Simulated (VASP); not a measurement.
# ZnAg (Pm-3m) in VASP: notebook

ZnAg is run at these levels: LDA, PBEsol; tasks: single point.

All numbers are computed with VASP 6.6.1; they aren't measurements. Logs are shortened: lines on timing, memory, paths and dates and some standing lists are left out, and cuts for length are marked.

## Step 1: The cell of the first run

It takes space group Pm-3m (No. 221, cubic). The conventional cell has a = 3.156 Å, b = 3.156 Å, c = 3.156 Å, α = 90.00°, β = 90.00°, γ = 90.00°. Zn (site symmetry m-3m) has 8 Ag at 2.73 Å and 6 Zn at 3.16 Å within 3.6 Å. Ag (site symmetry m-3m) has 8 Zn at 2.73 Å and 6 Ag at 3.16 Å within 3.6 Å.

## Step 2: Single point, LDA

File INCAR:

```
  PREC = Accurate
  ENCUT = 500
  EDIFF = 1E-6
  ISMEAR = 0
  SIGMA = 0.05
  LREAL = F
  LASPH = T
  NELM = 120
  ALGO = Normal
  ISIF = 2
  LWAVE = F
  LCHARG = F
  NBANDS = 18
  GGA_COMPAT = F
```

File KPOINTS:

```
regular mesh
0
Gamma
  10 10 10
```

File POSCAR:

```
ZnAg
1.0
    3.1559993168      0.0000000000      0.0000000000
    0.0000000000      3.1559993168      0.0000000000
    0.0000000000      0.0000000000      3.1559993168
Zn Ag
1 1
Direct
    0.5000000000      0.5000000000      0.5000000000
    0.0000000000      0.0000000000      0.0000000000
```

Potentials or basis: VASP PAW LDA potentials, release 64 (Zn, Ag).

The run is started by

```
> cat potpaw_LDA.64/Zn/POTCAR potpaw_LDA.64/Ag/POTCAR > POTCAR
> mpirun -np 1 vasp_std > vasp.out
```

OUTCAR:

```text
PREC = Accurate
   ENCUT = 500
   EDIFF = 1E-6
   ISMEAR = 0
   LREAL = F
   LASPH = T
   NELM = 120
   ISIF = 2

 ion  position               nearest neighbor table
   1  0.500  0.500  0.500-   2 2.73   2 2.73   2 2.73   2 2.73   2 2.73   2 2.73   2 2.73   2 2.73

   2  0.000  0.000  0.000-   1 2.73   1 2.73   1 2.73   1 2.73   1 2.73   1 2.73   1 2.73   1 2.73

  LATTYP: Found a simple cubic cell.
 ALAT       =     3.1559993168

  Lattice vectors:

 A1 = (   3.1559993168,   0.0000000000,   0.0000000000)
 A2 = (   0.0000000000,   3.1559993168,   0.0000000000)
 A3 = (   0.0000000000,   0.0000000000,   3.1559993168)

Analysis of symmetry for initial positions (statically):
=====================================================================
 Subroutine PRICEL returns:
 Original cell was already a primitive cell.

 Routine SETGRP: Setting up the symmetry group for a
 simple cubic supercell.

 Subroutine GETGRP returns: Found 48 space group operations
 (whereof 48 operations were pure point group operations)
 out of a pool of 48 trial point group operations.

The static configuration has the point symmetry O_h .

Analysis of symmetry for dynamics (positions and initial velocities):
=====================================================================
 Subroutine PRICEL returns:
 Original cell was already a primitive cell.

 Routine SETGRP: Setting up the symmetry group for a
 simple cubic supercell.

 Subroutine GETGRP returns: Found 48 space group operations
 (whereof 48 operations were pure point group operations)
 out of a pool of 48 trial point group operations.

The dynamic configuration has the point symmetry O_h .

 Subroutine INISYM returns: Found 48 space group operations
 (whereof 48 operations are pure point group operations),
 and found     1 'primitive' translations

----------------------------------------------------------------------------------------

                                     Primitive cell

  volume of cell :      31.4348

  direct lattice vectors                    reciprocal lattice vectors
     3.155999317  0.000000000  0.000000000     0.316856849  0.000000000  0.000000000
     0.000000000  3.155999317  0.000000000     0.000000000  0.316856849  0.000000000
     0.000000000  0.000000000  3.155999317     0.000000000  0.000000000  0.316856849

  length of vectors
     3.155999317  3.155999317  3.155999317     0.316856849  0.316856849  0.316856849

  position of ions in fractional coordinates (direct lattice)
     0.500000000  0.500000000  0.500000000
     0.000000000  0.000000000  0.000000000

  ion indices of the primitive-cell ions
   primitive index   ion index
                 1           1
                 2           2

----------------------------------------------------------------------------------------

 KPOINTS: regular mesh

Automatic generation of k-mesh.
 Grid dimensions read from file:
 generate k-points for:   10   10   10

 Generating k-lattice:

  Cartesian coordinates                     Fractional coordinates (reciprocal lattice)
     0.031685685  0.000000000  0.000000000     0.100000000  0.000000000  0.000000000
     0.000000000  0.031685685  0.000000000     0.000000000  0.100000000  0.000000000
     0.000000000  0.000000000  0.031685685     0.000000000  0.000000000  0.100000000

  Length of vectors
     0.031685685  0.031685685  0.031685685

  Shift w.r.t. Gamma in fractional coordinates (k-lattice)
     0.000000000  0.000000000  0.000000000

 Subroutine IBZKPT returns following result:
 ===========================================

 Found     56 irreducible k-points:

 Following reciprocal coordinates:
            Coordinates               Weight
  0.000000  0.000000  0.000000      1.000000
  0.100000  0.000000  0.000000      6.000000
  0.200000  0.000000  0.000000      6.000000
  0.300000  0.000000  0.000000      6.000000
  0.400000  0.000000  0.000000      6.000000
  0.500000  0.000000  0.000000      3.000000
[... 16 lines left out ...]
  0.200000  0.100000  0.100000     24.000000
  0.300000  0.100000  0.100000     24.000000
 [... further k-points ...]
   k-points           NKPTS =     56   k-points in BZ     NKDIM =     56   number of bands    NBANDS=     18
   number of dos      NEDOS =    301   number of ions     NIONS =      2
   total plane-waves  NPLWV =  13824
   dimension x,y,z NGX =    24 NGY =   24 NGZ =   24
   dimension x,y,z NGXF=    48 NGYF=   48 NGZF=   48
   ions per type =               1   1
   NGX,Y,Z   is equivalent  to a cutoff of  12.64, 12.64, 12.64 a.u.
   NGXF,Y,Z  is equivalent  to a cutoff of  25.28, 25.28, 25.28 a.u.
 SYSTEM =  unknown system
   PREC   = accura    normal or accurate (medium, high low for compatibility)
   ISTART =      0    job   : 0-new  1-cont  2-samecut
   ICHARG =      2    charge: 1-file 2-atom 10-const
   ISPIN  =      1    spin polarized calculation?
   LNONCOLLINEAR =      F non collinear calculations
   LSORBIT =      F    spin-orbit coupling
   LASPH  =      T    aspherical Exc in radial PAW
   ENCUT  =  500.0 eV  36.75 Ry    6.06 a.u.   5.75  5.75  5.75*2*pi/ulx,y,z
   NELM   =    120;   NELMIN=  2; NELMDL= -5     # of ELM steps
   EDIFF  = 0.1E-05   stopping-criterion for ELM
   LREAL  =      F    real-space projection
   EDIFFG = 0.1E-04   stopping-criterion for IOM
   NSW    =      0    number of steps for IOM
   IBRION =     -1    ionic relax: 0-MD 1-quasi-New 2-CG
   NFREE  =      0    steps in history (QN), initial steepest desc. (CG)
   ISIF   =      2    stress and relaxation
   ISYM   =      2    0-nonsym 1-usesym 2-fastsym
   POTIM  = 0.5000    time-step for ionic-motion
   TEBEG  =    0.0;   TEEND  =   0.0 temperature during run
   PSTRESS=    0.0 pullay stress
   NELECT =      23.0000    total number of electrons
   NUPDOWN=      -1.0000    fix difference up-down
   EMIN   =  10.00;   EMAX   =-10.00  energy-range for DOS
   EFERMI =   0.00;   METHOD = LEGACY
   ISMEAR =     0;   SIGMA  =   0.05  broadening in eV -4-tet -1-fermi 0-gaus
   EFERMI_NEDOS =   21; number of points for ismear=-14 and -15
   IALGO  =     38    algorithm
   IMIX   =      4    mixing-type and parameters
     AMIX     =   0.40;   BMIX     =  1.00
     AMIX_MAG =   1.60;   BMIX_MAG =  1.00
  volume/ion in A,a.u.               =      15.72       106.07
  Fermi-wavevector in a.u.,A,eV,Ry     =   1.475187  2.787700 29.608699  2.176178
  Thomas-Fermi vector in A             =   2.589867
   LORBIT       =      0    0 simple, 1 ext, 2 COOP (PROOUT), +10 PAW based schemes
   GGA     = CA    functional components
   LHFCALC =     F    Hartree Fock is set to
   AEXX    =    0.0000 exact exchange contribution
   IVDW    =     0    specifies the selected vdW correction
   LEPSILON=     F    determine dielectric tensor
   LRPA    =     F    only Hartree local field effects (RPA)
 non-spin polarized calculation
 Gauss-broadening in eV      SIGMA  =   0.05
  energy-cutoff  :      500.00
  volume of cell :       31.43
 maximum number of plane-waves:       840
 NGX is ok and might be reduce to    24
   NGX = 11   NGY = 11   NGZ = 11

 number of electron      23.0000018 magnetization

 Free energy of the ion-electron system (eV)
  ---------------------------------------------------
  ext. energy  EPLUGINS =         0.00000000
  ---------------------------------------------------
  free energy    TOTEN  =        -5.72709406 eV

  energy without entropy =       -5.72603105  energy(sigma->0) =       -5.72656256

 E-fermi :   6.1500     XC(G=0): -12.4185

 val. band max:        6.1183492269   @ k =   0.4000   0.3000   0.2000
 cond. band min:       6.2261688068   @ k =   0.5000   0.4000   0.3000
 fundamental gap:      0.1078195799
 Fermi energy:         6.1499955377

 k-point     1 :       0.0000    0.0000    0.0000
  band No.  band energies     occupation
      1      -3.3673      2.00000
      2      -1.8578      2.00000
      3      -1.8578      2.00000
      4      -1.2854      2.00000
      5      -1.2854      2.00000
      6      -1.2854      2.00000
[... 10 lines left out ...]
     17      17.3090      0.00000
     18      25.3983      0.00000

 k-point     2 :       0.1000    0.0000    0.0000
  band No.  band energies     occupation
      1      -3.2026      2.00000
      2      -1.8281      2.00000
      3      -1.8144      2.00000
      4      -1.2884      2.00000
      5      -1.2884      2.00000
      6      -1.2731      2.00000
[... 10 lines left out ...]
     17      18.4863      0.00000
     18      24.6894      0.00000

 k-point     3 :       0.2000    0.0000    0.0000
  band No.  band energies     occupation
      1      -2.7253      2.00000
      2      -1.7472      2.00000
      3      -1.6959      2.00000
      4      -1.2955      2.00000
      5      -1.2955      2.00000
      6      -1.2403      2.00000
[... 10 lines left out ...]
     17      21.3310      0.00000
     18      23.3919      0.00000

 k-point     4 :       0.3000    0.0000    0.0000
  band No.  band energies     occupation
      1      -2.0287      2.00000
      2      -1.6400      2.00000
      3      -1.4941      2.00000
      4      -1.3025      2.00000
      5      -1.3025      2.00000
      6      -1.1987      2.00000
[... 375 lines left out ...]
      4      -1.3145      2.00000
      5      -1.3145      2.00000
      6      -1.2254      2.00000
[... 10 lines left out ...]
     17      18.6143      0.00000
     18      23.1555      0.00000

 k-point    23 :       0.2000    0.1000    0.1000
  band No.  band energies     occupation
      1      -2.4426      2.00000
      2      -1.6869      2.00000
      3      -1.6400      2.00000
      4      -1.3339      2.00000
      5      -1.3262      2.00000
      6      -1.1995      2.00000
[... 10 lines left out ...]
     17      21.1538      0.00000
     18      21.2812      0.00000

 k-point    24 :       0.3000    0.1000    0.1000
  band No.  band energies     occupation
      1      -1.8733      2.00000
      2      -1.5996      2.00000
      3      -1.4921      2.00000
      4      -1.3400      2.00000
      5      -1.2774      2.00000
      6      -1.1363      2.00000
[... 10 lines left out ...]
     17      19.1306      0.00000
     18      19.9565      0.00000

 [... further k-points ...]

------------------------ aborting loop because EDIFF is reached ----------------------------------------

  FORCE on cell =-STRESS in cart. coord.  units (eV):
  Direction    XX          YY          ZZ          XY          YZ          ZX
  --------------------------------------------------------------------------------------
  -------------------------------------------------------------------------------------
  Total       -1.5266136     -1.5266136     -1.5266136      0.0000000      0.0000000      0.0000000
  in kB      -77.8088530    -77.8088530    -77.8088530      0.0000000      0.0000000      0.0000000
  external PRESSURE =     -77.8088530 kB  Pullay stress =       0.0000000 kB

 VOLUME and BASIS-vectors are now :
 -----------------------------------------------------------------------------
  energy-cutoff  :      500.00
  volume of cell :       31.43
      direct lattice vectors                 reciprocal lattice vectors
     3.155999317  0.000000000  0.000000000     0.316856849  0.000000000  0.000000000
     0.000000000  3.155999317  0.000000000     0.000000000  0.316856849  0.000000000
     0.000000000  0.000000000  3.155999317     0.000000000  0.000000000  0.316856849

 POSITION                                       TOTAL-FORCE (eV/Angst)
 -----------------------------------------------------------------------------------
      1.57800      1.57800      1.57800         0.000000      0.000000      0.000000
      0.00000      0.00000      0.00000         0.000000      0.000000      0.000000
 -----------------------------------------------------------------------------------
    total drift:                                0.000000      0.000000     -0.000000

  FREE ENERGIE OF THE ION-ELECTRON SYSTEM (eV)
  ---------------------------------------------------
  free  energy   TOTEN  =        -5.7270940647 eV

  energy  without entropy=       -5.7260310497  energy(sigma->0) =       -5.72656256
```

It took 14 s on 1 thread of Intel Xeon (Emerald Rapids), shared host; peak memory 0.15 GiB.

What came out:

| Property | Result |
| --- | --- |
| Free energy | -5.7271 eV |
| Pressure | -7.8 GPa |
| Band gap on the k mesh | zero (an odd number of electrons rules out a gap without spin polarisation) |

Caveat: the cell stands under tension.

## Step 3: Single point, PBEsol

File INCAR:

```
PREC = Accurate
ENCUT = 500
EDIFF = 1E-6
ISMEAR = 0
SIGMA = 0.05
LREAL = False
LASPH = True
NELM = 120
ALGO = Normal
ISIF = 2
LWAVE = False
LCHARG = False
GGA = PS
NBANDS = 18
GGA_COMPAT = False
```

File KPOINTS:

```
Automatic mesh
0
Gamma
  10 10 10
```

POSCAR is that of step 2.

Potentials or basis: VASP PAW PBE potentials, release 64 (Zn, Ag).

The run is started by

```
> cat potpaw_PBE.64/Zn/POTCAR potpaw_PBE.64/Ag/POTCAR > POTCAR
> mpirun -np 1 vasp_std > vasp.out
```

Wall time 14 s (1 thread of Intel Xeon 8481C, shared host); peak memory 0.16 GiB.

It converged, with:

```
Free energy            : -5.0010 eV
Pressure               : -3.7 GPa
Band gap on the k mesh : zero (an odd number of electrons rules out a gap without spin polarisation)
```

Levels at points of the mesh, in eV from the Fermi level:
| k point | band 10 | band 11 | band 12 | band 13 | band 14 | band 15 |
| --- | --- | --- | --- | --- | --- | --- |
| (0.00, 0.00, 0.00) | -4.35 | -4.35 | 5.27 | 5.27 | 5.27 | 10.23 |
| (0.50, 0.00, 0.00) | -5.16 | -4.48 | -2.66 | 10.44 | 10.44 | 10.88 |
| (0.50, 0.50, 0.00) | -3.99 | -1.67 | -1.67 | 1.37 | 2.16 | 10.73 |
| (0.50, 0.50, 0.50) | -3.96 | 1.62 | 4.04 | 4.04 | 4.04 | 4.68 |

Caveat: the cell stands under tension; the PAW data sets were made with another functional, which shifts forces and pressure a little.

The gap in the log of VASP goes by the Fermi energy; the results here count the filled bands.